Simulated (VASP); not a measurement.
# CuPt (R-3m) in VASP: notebook

Runs on CuPt. Level: r2SCAN. Tasks: single point, relaxation of volume and atoms at fixed shape.

Program: VASP 6.6.1. These are calculated values, not measurements. Logs are shortened: lines on timing, memory, paths and dates and some standing lists are left out, and cuts for length are marked.

## 1. The cell of the first run

The structure is trigonal, space group R-3m (No. 166). Conventional cell: a = 2.723 Å, b = 2.723 Å, c = 12.725 Å, α = 90.00°, β = 90.00°, γ = 120.00°. Within 3.5 Å of Cu (site symmetry -3m) lie 6 Pt at 2.64 Å and 6 Cu at 2.72 Å. Within 3.5 Å of Pt (site symmetry -3m) lie 6 Cu at 2.64 Å and 6 Pt at 2.72 Å.

## 2. Single point, r2SCAN

POSCAR reads:

```
CuPt
1.0
    1.3613979189      0.7860034533      4.2416538496
   -1.3613979189      0.7860034533      4.2416538496
    0.0000000000     -1.5720069116      4.2416538487
Cu Pt
1 1
Direct
    0.0000000000      0.0000000000      0.0000000000
    0.5000000000      0.5000000000      0.5000000000
```

INCAR.step1 reads:

```
PREC = Accurate
ENCUT = 520
ISMEAR = -1
SIGMA = 0.05
LREAL = F
LASPH = T
NELM = 100
NBANDS = 18
GGA = PE
ALGO = Normal
EDIFF = 1E-4
LWAVE = T
LCHARG = F
```

INCAR.step2 reads:

```
PREC = Accurate
ENCUT = 520
EDIFF = 1E-6
ISMEAR = -1
SIGMA = 0.05
LREAL = F
LASPH = T
NELM = 100
ALGO = Normal
ISIF = 2
LWAVE = F
LCHARG = F
METAGGA = R2SCAN
LMIXTAU = T
NBANDS = 18
ISTART = 1
```

KPOINTS reads:

```
regular mesh
0
Gamma
  10 10 10
```

Potentials or basis: VASP PAW PBE potentials, release 64 (Cu, Pt).

The run is started by

```
$ cat potpaw_PBE.64/Cu/POTCAR potpaw_PBE.64/Pt/POTCAR > POTCAR
$ cp INCAR.step1 INCAR
$ mpirun -np 1 vasp_std > vasp.out
$ cp INCAR.step2 INCAR
$ mpirun -np 1 vasp_std > vasp.out
```

OUTCAR:

```text
PREC = Accurate
   ENCUT = 520
   EDIFF = 1E-6
   ISMEAR = -1
   LREAL = F
   LASPH = T
   NELM = 100
   ISIF = 2
   METAGGA = R2SCAN
   ISTART = 1

 ion  position               nearest neighbor table
   1  0.000  0.000  0.000-   2 2.64   2 2.64   2 2.64   2 2.64   2 2.64   2 2.64
   2  0.500  0.500  0.500-   1 2.64   1 2.64   1 2.64   1 2.64   1 2.64   1 2.64

  LATTYP: Found a trigonal (rhomboedric) cell.
 ALAT       =     4.5235863098
 COS(alpha) =     0.8188516434

  Lattice vectors:

 A1 = (   1.3613979189,   0.7860034533,   4.2416538496)
 A2 = (  -1.3613979189,   0.7860034533,   4.2416538496)
 A3 = (   0.0000000000,  -1.5720069116,   4.2416538487)

Analysis of symmetry for initial positions (statically):
=====================================================================
 Subroutine PRICEL returns:
 Original cell was already a primitive cell.

 Routine SETGRP: Setting up the symmetry group for a
 trigonal (rhombohedral) supercell.

 Subroutine GETGRP returns: Found 12 space group operations
 (whereof 12 operations were pure point group operations)
 out of a pool of 12 trial point group operations.

The static configuration has the point symmetry D_3d.

Analysis of symmetry for dynamics (positions and initial velocities):
=====================================================================
 Subroutine PRICEL returns:
 Original cell was already a primitive cell.

 Routine SETGRP: Setting up the symmetry group for a
 trigonal (rhombohedral) supercell.

 Subroutine GETGRP returns: Found 12 space group operations
 (whereof 12 operations were pure point group operations)
 out of a pool of 12 trial point group operations.

The dynamic configuration has the point symmetry D_3d.

 Subroutine INISYM returns: Found 12 space group operations
 (whereof 12 operations are pure point group operations),
 and found     1 'primitive' translations

----------------------------------------------------------------------------------------

                                     Primitive cell

  volume of cell :      27.2330

  direct lattice vectors                    reciprocal lattice vectors
     1.361397919  0.786003453  4.241653850     0.367269549  0.212043173  0.078585699
    -1.361397919  0.786003453  4.241653850    -0.367269549  0.212043173  0.078585699
     0.000000000 -1.572006912  4.241653849     0.000000000 -0.424086346  0.078585699

  length of vectors
     4.523586310  4.523586310  4.523586310     0.431306088  0.431306088  0.431306088

[... 79 lines left out ...]
   NELM   =    100;   NELMIN=  2; NELMDL=  0     # of ELM steps
   EDIFF  = 0.1E-05   stopping-criterion for ELM
   LREAL  =      F    real-space projection
   EDIFFG = 0.1E-04   stopping-criterion for IOM
   NSW    =      0    number of steps for IOM
   IBRION =     -1    ionic relax: 0-MD 1-quasi-New 2-CG
   NFREE  =      0    steps in history (QN), initial steepest desc. (CG)
   ISIF   =      2    stress and relaxation
   ISYM   =      2    0-nonsym 1-usesym 2-fastsym
   POTIM  = 0.5000    time-step for ionic-motion
   TEBEG  =    0.0;   TEEND  =   0.0 temperature during run
   PSTRESS=    0.0 pullay stress
   NELECT =      21.0000    total number of electrons
   NUPDOWN=      -1.0000    fix difference up-down
   EMIN   =  10.00;   EMAX   =-10.00  energy-range for DOS
   EFERMI =   0.00;   METHOD = LEGACY
   ISMEAR =    -1;   SIGMA  =   0.05  broadening in eV -4-tet -1-fermi 0-gaus
   EFERMI_NEDOS =   21; number of points for ismear=-14 and -15
   IALGO  =     38    algorithm
   IMIX   =      4    mixing-type and parameters
     AMIX     =   0.40;   BMIX     =  1.00
     AMIX_MAG =   1.60;   BMIX_MAG =  1.00
  volume/ion in A,a.u.               =      13.62        91.89
  Fermi-wavevector in a.u.,A,eV,Ry     =   1.501237  2.836927 30.663620  2.253713
  Thomas-Fermi vector in A             =   2.612634
   LORBIT       =      0    0 simple, 1 ext, 2 COOP (PROOUT), +10 PAW based schemes
   METAGGA = R2SCAN    functional components
   LHFCALC =     F    Hartree Fock is set to
   AEXX    =    0.0000 exact exchange contribution
   IVDW    =     0    specifies the selected vdW correction
   LEPSILON=     F    determine dielectric tensor
   LRPA    =     F    only Hartree local field effects (RPA)
 non-spin polarized calculation
  energy-cutoff  :      520.00
  volume of cell :       27.23
 maximum number of plane-waves:       746
 NGX is ok and might be reduce to    36
   NGX = 17   NGY = 17   NGZ = 17

 number of electron      21.0000001 magnetization

 Free energy of the ion-electron system (eV)
  ---------------------------------------------------
  ext. energy  EPLUGINS =         0.00000000
  ---------------------------------------------------
  free energy    TOTEN  =       -62.69005347 eV

  energy without entropy =      -62.67990358  energy(sigma->0) =      -62.68497852

 E-fermi :   9.1575     XC(G=0): -14.0832

 val. band max:        9.1490302671   @ k =   0.5000   0.5000   0.2000
 cond. band min:       9.1651547201   @ k =   0.4000   0.4000   0.2000
 fundamental gap:      0.0161244531
 Fermi energy:         9.1575327582

 k-point     1 :       0.0000    0.0000    0.0000
  band No.  band energies     occupation
      1      -0.8426      2.00000
      2       2.7118      2.00000
      3       5.2688      2.00000
      4       5.2688      2.00000
      5       6.2391      2.00000
      6       6.2391      2.00000
[... 481 lines left out ...]
      5       5.9075      2.00000
      6       6.6051      2.00000
[... 10 lines left out ...]
     17      27.2953      0.00000
     18      29.7363      0.00000

 [... further k-points ...]

------------------------ aborting loop because EDIFF is reached ----------------------------------------

  FORCE on cell =-STRESS in cart. coord.  units (eV):
  Direction    XX          YY          ZZ          XY          YZ          ZX
  --------------------------------------------------------------------------------------
  -------------------------------------------------------------------------------------
  Total        0.0031443      0.0031443      0.3364975     -0.0000000     -0.0000000      0.0000000
  in kB        0.1849847      0.1849847     19.7968656     -0.0000000     -0.0000000      0.0000000
  external PRESSURE =       6.7222784 kB  Pullay stress =       0.0000000 kB

 VOLUME and BASIS-vectors are now :
 -----------------------------------------------------------------------------
  energy-cutoff  :      520.00
  volume of cell :       27.23
      direct lattice vectors                 reciprocal lattice vectors
     1.361397919  0.786003453  4.241653850     0.367269549  0.212043173  0.078585699
    -1.361397919  0.786003453  4.241653850    -0.367269549  0.212043173  0.078585699
     0.000000000 -1.572006912  4.241653849     0.000000000 -0.424086346  0.078585699

 POSITION                                       TOTAL-FORCE (eV/Angst)
 -----------------------------------------------------------------------------------
      0.00000      0.00000      0.00000         0.000000      0.000000      0.000000
      0.00000     -0.00000      6.36248        -0.000000     -0.000000     -0.000000
 -----------------------------------------------------------------------------------
    total drift:                                0.000000      0.000000      0.000000

  FREE ENERGIE OF THE ION-ELECTRON SYSTEM (eV)
  ---------------------------------------------------
  free  energy   TOTEN  =       -62.6900534679 eV

  energy  without entropy=      -62.6799035793  energy(sigma->0) =      -62.68497852
```

OUTCAR.step1:

```text
PREC = Accurate
   ENCUT = 520
   ISMEAR = -1
   LREAL = F
   LASPH = T
   NELM = 100
[... 724 lines left out ...]
 -----------------------------------------------------------------------------------
      0.00000      0.00000      0.00000         0.000000     -0.000000      0.000000
      0.00000     -0.00000      6.36248        -0.000000      0.000000     -0.000000
 -----------------------------------------------------------------------------------
    total drift:                                0.000000      0.000000      0.000000

  FREE ENERGIE OF THE ION-ELECTRON SYSTEM (eV)
  ---------------------------------------------------
  free  energy   TOTEN  =       -10.1281438308 eV

  energy  without entropy=      -10.1170338709  energy(sigma->0) =      -10.12258885
```

OSZICAR.step1:

```text
N       E                     dE             d eps       ncg     rms          rms(c)
DAV:   1     0.121027166950E+03    0.12103E+03   -0.10200E+04  4462   0.164E+03
DAV:   2    -0.566635676429E+01   -0.12669E+03   -0.11745E+03  4200   0.289E+02
DAV:   3    -0.112385968945E+02   -0.55722E+01   -0.53789E+01  5026   0.686E+01
DAV:   4    -0.113204699072E+02   -0.81873E-01   -0.81768E-01  5278   0.700E+00
DAV:   5    -0.113227262676E+02   -0.22564E-02   -0.22562E-02  5626   0.118E+00    0.149E+01
DAV:   6    -0.114304590824E+02   -0.10773E+00   -0.13282E+01  4452   0.116E+02    0.813E+00
DAV:   7    -0.101628801910E+02    0.12676E+01   -0.42156E+00  5348   0.889E+01    0.536E+00
DAV:   8    -0.101400687558E+02    0.22811E-01   -0.17615E-01  6094   0.487E+00    0.230E+00
DAV:   9    -0.101281609028E+02    0.11908E-01   -0.23899E-02  5810   0.553E+00    0.337E-01
DAV:  10    -0.101281931928E+02   -0.32290E-04   -0.29111E-03  6414   0.108E+00    0.865E-02
DAV:  11    -0.101281438308E+02    0.49362E-04   -0.72173E-04  4522   0.889E-01
   1 F= -.10128144E+02 E0= -.10122589E+02  d E =-.111100E-01
```

Run time: 5 min. Hardware: 1 thread of Intel Xeon Platinum 8488C (Sapphire Rapids), shared host; peak memory 0.26 GiB.

What came out:

* Free energy: -62.6901 eV
* Pressure: 0.7 GPa
* Band gap on the k mesh: zero (an odd number of electrons rules out a gap without spin polarisation)

Stress tensor (GPa, compression positive):
```
0.02 0.00 0.00
0.00 0.02 0.00
0.00 0.00 1.98
```

Caveat: the PAW data sets were made with another functional, which shifts forces and pressure a little; spin-orbit coupling is left out, which moves the levels of the heavy elements.

## 3. Relaxation of volume and atoms at fixed shape, r2SCAN

POSCAR reads:

```
CuPt
1.0
    1.3622969700      0.7865225200      4.2444549900
   -1.3622969700      0.7865225200      4.2444549900
    0.0000000000     -1.5730450500      4.2444549900
Cu Pt
1 1
Direct
    0.0000000000      0.0000000000      0.0000000000
    0.5000000000      0.5000000000      0.5000000000
```

INCAR.step1 reads:

```
SYSTEM = CuPt
PREC = Accurate ; ENCUT = 600
ISMEAR = -1 ; SIGMA = 0.05
LREAL = .False. ; LASPH = .True.
NELM = 100 ; GGA = PE
ALGO = Normal ; EDIFF = 1E-4
LWAVE = .True. ; LCHARG = .False.
```

INCAR.step2 reads:

```
SYSTEM = CuPt
PREC = Accurate ; ENCUT = 600
EDIFF = 1E-6 ; ISMEAR = -1
SIGMA = 0.05 ; LREAL = .False.
LASPH = .True. ; NELM = 100
ALGO = Normal ; ISIF = 8
LWAVE = .False. ; LCHARG = .False.
METAGGA = R2SCAN ; LMIXTAU = .True.
IBRION = 2 ; NSW = 60
EDIFFG = -0.01 ; ISTART = 1
```

KPOINTS reads:

```
Automatic mesh
0
Gamma
  10 10 10
  0 0 0
```

Potentials or basis: VASP PAW PBE potentials, release 64 (Cu, Pt).

The run is started by

```
$ cat potpaw_PBE.64/Cu/POTCAR potpaw_PBE.64/Pt/POTCAR > POTCAR
$ cp INCAR.step1 INCAR
$ mpirun -np 1 vasp_std > vasp.out
$ cp INCAR.step2 INCAR
$ mpirun -np 1 vasp_std > vasp.out
```

Run time: 9.9 min. Hardware: 1 thread of Intel Xeon Platinum 8488C (Sapphire Rapids), shared host; peak memory 0.27 GiB.

Results (log left out):

```yaml
Free_energy: -62.6898 eV
Relaxed_volume: 13.66 Å³/atom
Relaxed_cell: a = 4.529 Å, b = 4.529 Å, c = 4.529 Å, α = 35.03°, β = 35.03°, γ = 35.03°
Space_group_after_relaxing_to_0.1_Å: R-3m (No. 166)
Energy_gained_by_relaxing: 0.0 meV/atom
Ionic_steps: 3
Pressure_after_relaxing: 0.0 GPa
Band_gap_on_the_k_mesh: zero (an odd number of electrons rules out a gap without spin polarisation)
```

Stress tensor (GPa, compression positive):
```
-0.66  0.00  0.00
 0.00 -0.66  0.00
 0.00  0.00  1.27
```

Final structure:
```yaml
crystal:
  lattice:
    - [1.36294, 0.78689, 4.24645]
    - [-1.36294, 0.78689, 4.24645]
    - [0.00000, -1.57379, 4.24645]
  atoms:
    - { symbol: Cu, position: [0.00000, 0.00000, 0.00000] }
    - { symbol: Pt, position: [0.50000, 0.50000, 0.50000] }
```

Levels at points of the mesh, in eV from the Fermi level:
```csv
k point,band 7,band 8,band 9,band 10,band 11,band 12,band 13,band 14
"(0.00, 0.00, 0.00)",-2.67,-1.85,-1.85,-0.46,-0.46,0.02,6.19,16.16
"(0.50, 0.00, 0.00)",-2.19,-2.10,-1.50,0.40,0.99,3.56,6.76,9.19
"(0.50, 0.50, 0.00)",-1.18,-0.58,-0.57,-0.24,0.43,1.96,5.42,8.92
"(0.50, 0.50, 0.50)",-2.49,-2.49,-1.97,-1.97,-1.22,-1.22,13.02,16.56
```

Caveat: the PAW data sets were made with another functional, which shifts forces and pressure a little; spin-orbit coupling is left out, which moves the levels of the heavy elements.
